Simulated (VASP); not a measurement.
# CuPd (P4/mmm) in VASP: further runs, part 2 of 2

VASP 6.6.1. The steps go on from the part before.

## Step 4: Single point, PBEsol (equal xx and yy strain of -1 %)

File INCAR:

```
PREC     = Accurate       # precision mode
ENCUT    = 520            # plane-wave cutoff, eV
EDIFF    = 1E-7           # SCF threshold, eV
ISMEAR   = -1             # smearing method
SIGMA    = 0.05           # smearing width, eV
LREAL    = F              # projectors in reciprocal space
LASPH    = T              # aspherical terms in the spheres
NELM     = 80             # most SCF steps
ALGO     = Normal         # electronic algorithm
ISIF     = 2              # what is computed and relaxed
LWAVE    = F              # write WAVECAR
LCHARG   = F              # write CHGCAR
GGA      = PS             # functional
NBANDS   = 18             # bands
```

File KPOINTS:

```
Automatic mesh
0
Gamma
  14 14 14
```

File POSCAR:

```
CuPd
1.0
    2.9581200000      0.0000000000      0.0000000000
    0.0000000000      2.9581200000      0.0000000000
    0.0000000000      0.0000000000      2.9880000000
Cu Pd
1 1
Direct
    0.0000000000      0.0000000000      0.0000000000
    0.5000000000      0.5000000000      0.5000000000
```

Potentials or basis: VASP PAW PBE potentials, release 64 (Cu, Pd).

On the command line:

```sh
$ cat potpaw_PBE.64/Cu/POTCAR potpaw_PBE.64/Pd/POTCAR > POTCAR
$ mpirun -np 1 vasp_std > vasp.out
```

OUTCAR:

```text
PREC = Accurate
   ENCUT = 520
   EDIFF = 1E-7
   ISMEAR = -1
   LREAL = F
   LASPH = T
   NELM = 80
   ISIF = 2
   GGA = PS

 ion  position               nearest neighbor table
   1  0.000  0.000  0.000-   2 2.57   2 2.57   2 2.57   2 2.57   2 2.57   2 2.57   2 2.57   2 2.57

   2  0.500  0.500  0.500-   1 2.57   1 2.57   1 2.57   1 2.57   1 2.57   1 2.57   1 2.57   1 2.57

  LATTYP: Found a simple tetragonal cell.
 ALAT       =     2.9581200000
 C/A-ratio  =     1.0101010101

  Lattice vectors:

 A1 = (   2.9581200000,   0.0000000000,   0.0000000000)
 A2 = (   0.0000000000,   2.9581200000,   0.0000000000)
 A3 = (   0.0000000000,   0.0000000000,   2.9880000000)

Analysis of symmetry for initial positions (statically):
=====================================================================
 Subroutine PRICEL returns:
 Original cell was already a primitive cell.

 Routine SETGRP: Setting up the symmetry group for a
 simple tetragonal supercell.

 Subroutine GETGRP returns: Found 16 space group operations
 (whereof 16 operations were pure point group operations)
 out of a pool of 16 trial point group operations.

The static configuration has the point symmetry D_4h.

Analysis of symmetry for dynamics (positions and initial velocities):
=====================================================================
 Subroutine PRICEL returns:
 Original cell was already a primitive cell.

 Routine SETGRP: Setting up the symmetry group for a
 simple tetragonal supercell.

 Subroutine GETGRP returns: Found 16 space group operations
 (whereof 16 operations were pure point group operations)
 out of a pool of 16 trial point group operations.

The dynamic configuration has the point symmetry D_4h.

[... 109 lines left out ...]
   NELECT =      21.0000    total number of electrons
   NUPDOWN=      -1.0000    fix difference up-down
   EMIN   =  10.00;   EMAX   =-10.00  energy-range for DOS
   EFERMI =   0.00;   METHOD = LEGACY
   ISMEAR =    -1;   SIGMA  =   0.05  broadening in eV -4-tet -1-fermi 0-gaus
   EFERMI_NEDOS =   21; number of points for ismear=-14 and -15
   IALGO  =     38    algorithm
   IMIX   =      4    mixing-type and parameters
     AMIX     =   0.40;   BMIX     =  1.00
     AMIX_MAG =   1.60;   BMIX_MAG =  1.00
  volume/ion in A,a.u.               =      13.07        88.22
  Fermi-wavevector in a.u.,A,eV,Ry     =   1.521752  2.875694 31.507407  2.315729
  Thomas-Fermi vector in A             =   2.630424
   LORBIT       =      0    0 simple, 1 ext, 2 COOP (PROOUT), +10 PAW based schemes
   GGA     = PS    functional components
   LHFCALC =     F    Hartree Fock is set to
   AEXX    =    0.0000 exact exchange contribution
   IVDW    =     0    specifies the selected vdW correction
   LEPSILON=     F    determine dielectric tensor
   LRPA    =     F    only Hartree local field effects (RPA)
 non-spin polarized calculation
  energy-cutoff  :      520.00
  volume of cell :       26.15
 maximum number of plane-waves:       739
 NGX is ok and might be reduce to    24
   NGX = 11   NGY = 11   NGZ = 11

 number of electron      21.0000021 magnetization

 Free energy of the ion-electron system (eV)
  ---------------------------------------------------
  ext. energy  EPLUGINS =         0.00000000
  ---------------------------------------------------
  free energy    TOTEN  =       -10.49891137 eV

  energy without entropy =      -10.48598712  energy(sigma->0) =      -10.49244924

 E-fermi :   8.4603     XC(G=0): -13.2502

 val. band max:        8.4490418952   @ k =   0.4286   0.0000   0.5000
 cond. band min:       8.4638343660   @ k =   0.3571   0.0000   0.3571
 fundamental gap:      0.0147924707
 Fermi energy:         8.4602621357

 k-point     1 :       0.0000    0.0000    0.0000
  band No.  band energies     occupation
      1       0.5158      2.00000
      2       3.8163      2.00000
      3       3.8236      2.00000
      4       5.9594      2.00000
      5       5.9594      2.00000
      6       6.0117      2.00000
[... 481 lines left out ...]
      5       6.0152      2.00000
      6       6.0513      2.00000
[... 10 lines left out ...]
     17      27.4325      0.00000
     18      28.0472      0.00000

 [... further k-points ...]

------------------------ aborting loop because EDIFF is reached ----------------------------------------

  FORCE on cell =-STRESS in cart. coord.  units (eV):
  Direction    XX          YY          ZZ          XY          YZ          ZX
  --------------------------------------------------------------------------------------
  -------------------------------------------------------------------------------------
  Total       -0.1361701     -0.1361701     -0.1888565      0.0000000      0.0000000     -0.0000000
  in kB       -8.3441122     -8.3441122    -11.5725872      0.0000000      0.0000000     -0.0000000
  external PRESSURE =      -9.4202705 kB  Pullay stress =       0.0000000 kB

 VOLUME and BASIS-vectors are now :
 -----------------------------------------------------------------------------
  energy-cutoff  :      520.00
  volume of cell :       26.15
      direct lattice vectors                 reciprocal lattice vectors
     2.958120000  0.000000000  0.000000000     0.338052547  0.000000000  0.000000000
     0.000000000  2.958120000  0.000000000     0.000000000  0.338052547  0.000000000
     0.000000000  0.000000000  2.988000000     0.000000000  0.000000000  0.334672021

 POSITION                                       TOTAL-FORCE (eV/Angst)
 -----------------------------------------------------------------------------------
      0.00000      0.00000      0.00000         0.000000      0.000000      0.000000
      1.47906      1.47906      1.49400         0.000000      0.000000      0.000000
 -----------------------------------------------------------------------------------
    total drift:                                0.000000      0.000000     -0.000000

  FREE ENERGIE OF THE ION-ELECTRON SYSTEM (eV)
  ---------------------------------------------------
  free  energy   TOTEN  =       -10.4989113663 eV

  energy  without entropy=      -10.4859871201  energy(sigma->0) =      -10.49244924
```

stdout:

```text
POSCAR found type information on POSCAR CuPd
 POSCAR found :  2 types and       2 ions
 scaLAPACK will be used
 -----------------------------------------------------------------------------
|                                                                             |
|                                                                             |
|     You enforced a specific xc type in the INCAR file but a different       |
|     I HOPE YOU KNOW WHAT YOU ARE DOING!                                     |
|                                                                             |
 -----------------------------------------------------------------------------

 LDA part: xc-table for (Slater+PW92), standard interpolation
 POSCAR, INCAR and KPOINTS ok, starting setup
 FFT: planning ... GRIDC
 FFT: planning ... GRID_SOFT
 FFT: planning ... GRID
 WAVECAR not read
 entering main loop
```

It took 2.7 min on 1 thread of Intel Xeon 8259CL, shared host; peak memory 0.26 GiB.

Results:

```yaml
Free_energy: -10.4989 eV
Pressure: -0.9 GPa
Band_gap_on_the_k_mesh: zero (an odd number of electrons rules out a gap without spin polarisation)
```

Stress tensor (GPa, compression positive):
```
-0.83  0.00  0.00
 0.00 -0.83  0.00
 0.00  0.00 -1.16
```

Caveat: the cell differs from its parent crystal (equal xx and yy strain of -1 %); the PAW data sets were made with another functional, which shifts forces and pressure a little.

## Step 5: Single point, PBEsol (zz strain of -1 %)

File INCAR:

```
SYSTEM = CuPd
PREC = Accurate ; ENCUT = 520
EDIFF = 1E-6 ; ISMEAR = -1
SIGMA = 0.05 ; LREAL = .FALSE.
LASPH = .TRUE. ; NELM = 100
ALGO = Normal ; ISIF = 2
LWAVE = .FALSE. ; LCHARG = .FALSE.
GGA = PS ; NBANDS = 18
```

File KPOINTS:

```
regular mesh
0
G
  14 14 14
  0 0 0
```

File POSCAR:

```
CuPd
1.0
    2.9880000000      0.0000000000      0.0000000000
    0.0000000000      2.9880000000      0.0000000000
    0.0000000000      0.0000000000      2.9581200000
Cu Pd
1 1
Direct
    0.0000000000      0.0000000000      0.0000000000
    0.5000000000      0.5000000000      0.5000000000
```

Potentials or basis: VASP PAW PBE potentials, release 64 (Cu, Pd).

On the command line:

```sh
$ cat potpaw_PBE.64/Cu/POTCAR potpaw_PBE.64/Pd/POTCAR > POTCAR
$ mpirun -np 1 vasp_std > vasp.out
```

OUTCAR:

```text
SYSTEM = CuPd
   PREC = Accurate
   ENCUT = 520
   EDIFF = 1E-6
   ISMEAR = -1
   LREAL = .FALSE.
   LASPH = .TRUE.
   NELM = 100
   ISIF = 2
   GGA = PS

 ion  position               nearest neighbor table
   1  0.000  0.000  0.000-   2 2.58   2 2.58   2 2.58   2 2.58   2 2.58   2 2.58   2 2.58   2 2.58

   2  0.500  0.500  0.500-   1 2.58   1 2.58   1 2.58   1 2.58   1 2.58   1 2.58   1 2.58   1 2.58

  LATTYP: Found a simple tetragonal cell.
 ALAT       =     2.9880000000
 C/A-ratio  =     0.9900000000

  Lattice vectors:

 A1 = (   2.9880000000,   0.0000000000,   0.0000000000)
 A2 = (   0.0000000000,   2.9880000000,   0.0000000000)
 A3 = (   0.0000000000,   0.0000000000,   2.9581200000)

Analysis of symmetry for initial positions (statically):
=====================================================================
 Subroutine PRICEL returns:
 Original cell was already a primitive cell.

 Routine SETGRP: Setting up the symmetry group for a
 simple tetragonal supercell.

 Subroutine GETGRP returns: Found 16 space group operations
 (whereof 16 operations were pure point group operations)
 out of a pool of 16 trial point group operations.

The static configuration has the point symmetry D_4h.

Analysis of symmetry for dynamics (positions and initial velocities):
=====================================================================
 Subroutine PRICEL returns:
 Original cell was already a primitive cell.

 Routine SETGRP: Setting up the symmetry group for a
 simple tetragonal supercell.

 Subroutine GETGRP returns: Found 16 space group operations
 (whereof 16 operations were pure point group operations)
 out of a pool of 16 trial point group operations.

The dynamic configuration has the point symmetry D_4h.

 Subroutine INISYM returns: Found 16 space group operations
 (whereof 16 operations are pure point group operations),
[... 110 lines left out ...]
   EFERMI =   0.00;   METHOD = LEGACY
   ISMEAR =    -1;   SIGMA  =   0.05  broadening in eV -4-tet -1-fermi 0-gaus
   EFERMI_NEDOS =   21; number of points for ismear=-14 and -15
   IALGO  =     38    algorithm
   IMIX   =      4    mixing-type and parameters
     AMIX     =   0.40;   BMIX     =  1.00
     AMIX_MAG =   1.60;   BMIX_MAG =  1.00
  volume/ion in A,a.u.               =      13.21        89.11
  Fermi-wavevector in a.u.,A,eV,Ry     =   1.516662  2.866076 31.297006  2.300265
  Thomas-Fermi vector in A             =   2.626022
   LORBIT       =      0    0 simple, 1 ext, 2 COOP (PROOUT), +10 PAW based schemes
   GGA     = PS    functional components
   LHFCALC =     F    Hartree Fock is set to
   AEXX    =    0.0000 exact exchange contribution
   IVDW    =     0    specifies the selected vdW correction
   LEPSILON=     F    determine dielectric tensor
   LRPA    =     F    only Hartree local field effects (RPA)
 non-spin polarized calculation
  energy-cutoff  :      520.00
  volume of cell :       26.41
 maximum number of plane-waves:       739
 NGX is ok and might be reduce to    24
   NGX = 11   NGY = 11   NGZ = 11

 number of electron      21.0000023 magnetization

 Free energy of the ion-electron system (eV)
  ---------------------------------------------------
  ext. energy  EPLUGINS =         0.00000000
  ---------------------------------------------------
  free energy    TOTEN  =       -10.49604398 eV

  energy without entropy =      -10.48312266  energy(sigma->0) =      -10.48958332

 E-fermi :   8.3127     XC(G=0): -13.1891

 val. band max:        8.3121509205   @ k =   0.3571   0.3571   0.0000
 cond. band min:       8.3152865994   @ k =   0.5000   0.0000   0.4286
 fundamental gap:      0.0031356789
 Fermi energy:         8.3127079031

 k-point     1 :       0.0000    0.0000    0.0000
  band No.  band energies     occupation
      1       0.4432      2.00000
      2       3.7407      2.00000
      3       3.7470      2.00000
      4       5.8298      2.00000
      5       5.8822      2.00000
      6       5.8822      2.00000
[... 481 lines left out ...]
      5       5.9124      2.00000
      6       5.9700      2.00000
[... 10 lines left out ...]
     17      27.4067      0.00000
     18      28.0967      0.00000

 [... further k-points ...]

------------------------ aborting loop because EDIFF is reached ----------------------------------------

  FORCE on cell =-STRESS in cart. coord.  units (eV):
  Direction    XX          YY          ZZ          XY          YZ          ZX
  --------------------------------------------------------------------------------------
  -------------------------------------------------------------------------------------
  Total       -0.4610319     -0.4610319     -0.4050716      0.0000000      0.0000000      0.0000000
  in kB      -27.9682018    -27.9682018    -24.5734092      0.0000000      0.0000000      0.0000000
  external PRESSURE =     -26.8366043 kB  Pullay stress =       0.0000000 kB

 VOLUME and BASIS-vectors are now :
 -----------------------------------------------------------------------------
  energy-cutoff  :      520.00
  volume of cell :       26.41
      direct lattice vectors                 reciprocal lattice vectors
     2.988000000  0.000000000  0.000000000     0.334672021  0.000000000  0.000000000
     0.000000000  2.988000000  0.000000000     0.000000000  0.334672021  0.000000000
     0.000000000  0.000000000  2.958120000     0.000000000  0.000000000  0.338052547

 POSITION                                       TOTAL-FORCE (eV/Angst)
 -----------------------------------------------------------------------------------
      0.00000      0.00000      0.00000         0.000000      0.000000      0.000000
      1.49400      1.49400      1.47906         0.000000      0.000000      0.000000
 -----------------------------------------------------------------------------------
    total drift:                                0.000000      0.000000     -0.000000

  FREE ENERGIE OF THE ION-ELECTRON SYSTEM (eV)
  ---------------------------------------------------
  free  energy   TOTEN  =       -10.4960439765 eV

  energy  without entropy=      -10.4831226553  energy(sigma->0) =      -10.48958332
```

stdout:

```text
POSCAR found type information on POSCAR CuPd
 POSCAR found :  2 types and       2 ions
 scaLAPACK will be used
 -----------------------------------------------------------------------------
|                                                                             |
|                                                                             |
|     You enforced a specific xc type in the INCAR file but a different       |
|     I HOPE YOU KNOW WHAT YOU ARE DOING!                                     |
|                                                                             |
 -----------------------------------------------------------------------------

 LDA part: xc-table for (Slater+PW92), standard interpolation
 POSCAR, INCAR and KPOINTS ok, starting setup
 FFT: planning ... GRIDC
 FFT: planning ... GRID_SOFT
 FFT: planning ... GRID
 WAVECAR not read
 entering main loop
```

Wall time 2.3 min (1 thread of Intel Xeon 8259CL, shared host); peak memory 0.26 GiB.

What came out:

```
Free energy            : -10.4960 eV
Pressure               : -2.7 GPa
Band gap on the k mesh : zero (an odd number of electrons rules out a gap without spin polarisation)
```

Stress tensor (GPa, compression positive):
```
-2.80  0.00  0.00
 0.00 -2.80  0.00
 0.00  0.00 -2.46
```

Levels at points of the mesh, in eV from the Fermi level:
| k point | band 7 | band 8 | band 9 | band 10 | band 11 | band 12 | band 13 | band 14 | band 15 | band 16 |
| --- | --- | --- | --- | --- | --- | --- | --- | --- | --- | --- |
| (0.00, 0.00, 0.00) | -1.13 | -1.08 | -0.12 | -0.12 | -0.11 | 8.85 | 8.85 | 9.19 | 16.01 | 16.15 |
| (0.50, 0.00, 0.00) | -1.98 | -1.96 | -1.61 | -1.00 | -0.63 | 1.09 | 14.67 | 15.89 | 15.89 | 16.17 |
| (0.50, 0.50, 0.00) | -1.07 | -0.26 | 0.03 | 0.03 | 0.76 | 0.76 | 6.79 | 6.85 | 15.75 | 16.72 |
| (0.00, 0.00, 0.50) | -1.99 | -1.99 | -1.62 | -1.03 | -0.55 | 1.23 | 14.60 | 15.99 | 15.99 | 16.00 |
| (0.50, 0.00, 0.50) | -1.00 | -0.21 | 0.03 | 0.04 | 0.82 | 0.84 | 6.89 | 6.97 | 15.48 | 16.54 |
| (0.50, 0.50, 0.50) | -1.24 | -1.23 | -0.20 | -0.14 | 6.44 | 7.92 | 7.96 | 7.96 | 9.31 | 9.43 |

Caveat: the cell differs from its parent crystal (zz strain of -1 %); the PAW data sets were made with another functional, which shifts forces and pressure a little.

## Step 6: Summary

```csv
cell,gap on the mesh (eV),pressure (GPa)
"a = 2.928, b = 2.928, c = 2.988 Å, 2 atoms",none,3.0
"a = 2.988, b = 2.988, c = 2.928 Å, 2 atoms",none,-0.9
"a = 2.958, b = 2.958, c = 2.988 Å, 2 atoms",none,-0.9
"a = 2.988, b = 2.988, c = 2.958 Å, 2 atoms",none,-2.7
```

Alike in all rows: task single point; level PBEsol; potentials or basis VASP PAW PBE potentials, release 64 (Cu, Pd); no spin polarisation; k mesh 14 × 14 × 14; cutoff (eV) 520; smearing fermi-dirac 0.05 eV.

Caveats: the PAW data sets were made with another functional, which shifts forces and pressure a little.

Absolute energies hang on the potentials; compare differences alone.
